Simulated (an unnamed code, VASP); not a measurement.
# Cross-check of ZrB between VASP and the unnamed code, part 2 of 2

Aim: how closely do two programs agree when they are given the same cell, functional and k mesh? The cell is taken from a series of runs on this material, whose earlier steps may have relaxed, scaled, displaced or heated it; both programs get it as it stands.

VASP 6.6.1 and the unnamed code.

So far. Step 2 (unnamed code: single point, PBEsol, pair 1): The run ends at a pressure of 29.54 GPa. Step 5 (VASP: single point, PBEsol, pair 2): The run ends at a pressure of 5.64 GPa.

### 6. The unnamed code: single point, PBEsol, pair 2

Level of this step: the unnamed code beside VASP: Kohn-Sham DFT, plane waves, PBEsol (unnamed code).

The same cell, functional, mesh and smearing now go to the unnamed code, which takes its cutoff from its data sets.

The cell is taken from a series of runs on this material, whose earlier steps may have relaxed, scaled, displaced or heated it; both programs get it as it stands.

File input.yaml:

```yaml
crystal:
  lattice:
    - [0.0, 2.4067447013, 2.4067447013]
    - [2.4067447013, 0.0, 2.4067447013]
    - [2.4067447013, 2.4067447013, 0.0]
  atoms:
    - { symbol: Zr, position: [0.0, 0.0, 0.0] }
    - { symbol: B, position: [0.5, 0.5, 0.5] }
kpoints:
  mp_grid: { grid: [16, 16, 16] }
hamiltonian:
  xc: pbesol
  pseudopotentials: { kind: paw, paw: { folder: soft_1 }, xc_functional: pbe }
scf:
  occupations: { method: methfessel_paxton, width: 0.2 }
output:
  forces: true
  stress: true
  eigenvalues: true
```

The run is started by

```bash
> dft run input.yaml --threads 4 --pin off --max-ram 10240MiB --backend cpu --events-out ev --progress --plain --runs-dir out
```

Numbers of over 12 decimals in the logs are rounded to 6 here.

Log:

```text
[...]
Crystal: 2 atoms, lattice volume = 27.882 Å³
Basis set: ecut = 420 eV, 537 PW (Γ), exchange–correlation on 48×48×48 points (8 copies of the dense FFT grid, shifted against one another)
Bands: 12, of which v1, the nominal top of the filled ones, is band 8 counted from 1 (7 counted from 0)
Symmetry: 48 space group operations
[...]
k-points: 145 of 4096
[...]
--- Band table (eV; the first three rows and the last of 145) ---
  k-point 0: bands = [... 4 lower, 4.6879, 14.6079, 14.6079, 14.6079, 16.1582, 16.1582, 16.4223, 16.4223]
  k-point 1: bands = [... 4 lower, 4.7823, 14.2983, 14.5652, 14.5652, 15.4168, 15.4168, 16.5702, 17.3932]
  k-point 2: bands = [... 4 lower, 5.0581, 13.6081, 14.0850, 14.0850, 15.2496, 15.2496, 16.8276, 18.5926]
  k-point 144: bands = [... 4 lower, 7.4706, 11.7755, 11.7755, 11.9142, 17.5280, 17.5280, 18.9662, 20.1468]
[key lines of the parts left out:]
SCF converged after 6 iterations
Free energy (F): -4282.115919 eV
Fermi energy:    12.827428 eV
P = ⅓ Tr σ = 5.4725 GPa (54.725 kbar)
```

Elapsed: 0.69 s, on 4 threads of Arm Neoverse V2, shared host; peak memory 0.34 GiB.

The run ends at a pressure of 5.47 GPa.

### 7. Differences

The two programs side by side:

```
      quantity  unnamed  VASP  difference
pressure (GPa)    5.47  5.64       -0.17
```

### 8. VASP: single point, PBEsol, pair 3

With cell and atoms fixed, the geometry can't cause a difference; cores, projectors, grids and the points listed under the comparison can. The cell compared in this pair holds 29.61 Å³, against 27.88 Å³ for the pair before.

File INCAR:

```
SYSTEM = ZrB
PREC = Accurate
ENCUT = 500
EDIFF = 1E-06
NELM = 120
ISMEAR = 1
SIGMA = 0.2
LREAL = .FALSE.
ALGO = Normal
GGA = PS
NBANDS = 13
LASPH = .TRUE.
LORBIT = 11
LWAVE = .FALSE.
LCHARG = .FALSE.
ISIF = 2
GGA_COMPAT = .FALSE.
```

File POSCAR:

```
ZrB
1.0
    0.0000000000      2.4553789095      2.4553789095
    2.4553789095      0.0000000000      2.4553789095
    2.4553789095      2.4553789095      0.0000000000
Zr B
1 1
Direct
    0.0000000000      0.0000000000      0.0000000000
    0.5000000000      0.5000000000      0.5000000000
```

File KPOINTS:

```
Automatic mesh
0
Gamma
16 16 16
0 0 0
```

The projector-augmented-wave data sets are Zr_sv and B (PBE family, release 64).

The run is started by

```bash
> mpirun -np 1 vasp_std
```

Log:

```text
[... set-up lines as in an earlier step ...]
 entering main loop
       N       E                     dE             d eps       ncg     rms          rms(c)
DAV:   1     0.925359516166E+02    0.92536E+02   -0.76101E+03  3770   0.106E+03
DAV:   2    -0.145376569024E+02   -0.10707E+03   -0.10203E+03  4550   0.288E+02
DAV:   3    -0.186126239284E+02   -0.40750E+01   -0.39904E+01  5821   0.477E+01
DAV:   4    -0.187123880464E+02   -0.99764E-01   -0.99723E-01  4474   0.697E+00
[...]
DAV:   9    -0.169089350963E+02    0.42887E-05   -0.18865E-03  5588   0.289E-01    0.116E-01
DAV:  10    -0.169090081095E+02   -0.73013E-04   -0.22084E-04  4435   0.175E-01    0.708E-03
DAV:  11    -0.169090086413E+02   -0.53181E-06   -0.79560E-06  4747   0.280E-02
   1 F= -.16909009E+02 E0= -.16909325E+02  d E =0.949670E-03
```

From OUTCAR (step 8):

```text
  Total       -0.8494034     -0.8494034     -0.8494034     -0.0000000      0.0000000     -0.0000000
  in kB      -45.9662444    -45.9662444    -45.9662444     -0.0000000      0.0000000     -0.0000000
  external PRESSURE =     -45.9662444 kB  Pullay stress =       0.0000000 kB

 POSITION                                       TOTAL-FORCE (eV/Angst)
 -----------------------------------------------------------------------------------
      0.00000      0.00000      0.00000        -0.000000      0.000000      0.000000
      2.45538      2.45538      2.45538         0.000000     -0.000000     -0.000000
 -----------------------------------------------------------------------------------
    total drift:                               -0.000000      0.000000      0.000000

  FREE ENERGIE OF THE ION-ELECTRON SYSTEM (eV)
  ---------------------------------------------------
  free  energy   TOTEN  =       -16.9090086413 eV

  energy  without entropy=      -16.9099583113  energy(sigma->0) =      -16.90932520

[... 1 part as in an earlier step ...]

[... 2 further parts left out ...]
[key lines of the parts left out:]
E-fermi :   7.3016
```

The run ends at a pressure of -4.60 GPa.

### 9. The unnamed code: single point, PBEsol, pair 3

The same cell, functional, mesh and smearing now go to the unnamed code, which takes its cutoff from its data sets.

The cell is taken from a series of runs on this material, whose earlier steps may have relaxed, scaled, displaced or heated it; both programs get it as it stands.

input.yaml, the sections that differ from step 6:

```yaml
crystal:
  lattice:
    - [0.0, 2.4553789095, 2.4553789095]
    - [2.4553789095, 0.0, 2.4553789095]
    - [2.4553789095, 2.4553789095, 0.0]
  atoms:
    - { symbol: Zr, position: [0.0, 0.0, 0.0] }
    - { symbol: B, position: [0.5, 0.5, 0.5] }
# kpoints, hamiltonian, scf, output: as in step 6
```

The run is started by

```bash
> dft run input.yaml --threads 4 --pin off --max-ram 10240MiB --backend cpu --events-out ev --progress --plain --runs-dir out
```

Log:

```text
[...]
Crystal: 2 atoms, lattice volume = 29.606 Å³
Basis set: ecut = 420 eV, 561 PW (Γ), exchange–correlation on 48×48×48 points (8 copies of the dense FFT grid, shifted against one another)
Bands: 12, of which v1, the nominal top of the filled ones, is band 8 counted from 1 (7 counted from 0)
Symmetry: 48 space group operations
[...]
k-points: 145 of 4096
[...]
--- Band table (eV; the first three rows and the last of 145) ---
  k-point 0: bands = [... 4 lower, 3.9553, 13.6806, 13.6806, 13.6806, 15.0946, 15.0946, 15.4217, 15.4217]
  k-point 1: bands = [... 4 lower, 4.0427, 13.3884, 13.6389, 13.6389, 14.4289, 14.4289, 15.5516, 16.3026]
  k-point 2: bands = [... 4 lower, 4.2989, 12.7268, 13.1808, 13.1808, 14.2747, 14.2747, 15.7789, 17.4267]
  k-point 144: bands = [... 4 lower, 6.6731, 10.8941, 10.8941, 11.0838, 16.3948, 16.3948, 17.6704, 18.7411]
[key lines of the parts left out:]
SCF converged after 6 iterations
Free energy (F): -4282.117241 eV
Fermi energy:    11.966336 eV
P = ⅓ Tr σ = -4.7282 GPa (-47.282 kbar)
```

Run time: 0.69 s. Hardware: 4 threads of Arm Neoverse V2, shared host; peak memory 0.34 GiB.

The run ends at a pressure of -4.73 GPa.

### 10. Comparison

The two programs side by side:

```
      quantity  unnamed  VASP  difference
pressure (GPa)   -4.73  -4.60       -0.13
```

### 11. Results

- difference in pressure (single point, PBEsol, pair 1): -0.24 GPa
- difference in pressure (single point, PBEsol, pair 2): -0.17 GPa
- difference in pressure (single point, PBEsol, pair 3): -0.13 GPa

**Reading.** The difference in pressure is -0.24 GPa (single point, PBEsol, pair 1), within the 1 GPa picked in this series as the mark of a large difference. Such differences can come from data sets, numerical settings and the points named under the comparisons, not from the functional's error against experiment.

[Lines on the potential files, build, host, timing and source positions are cut from VASP's logs without a mark.]

[Logs are printed without paths, hosts, clocks, repeated set-up lines and the standing remarks that a program may print on its own settings, such as how far it seeks lower states.]

[Hosts, paths, dates, database ids (printed as entryN), source tags and the programs' standing remarks are cut or masked in the printed files.]

[VASP runs that did not converge can be left out without a line of their own.]
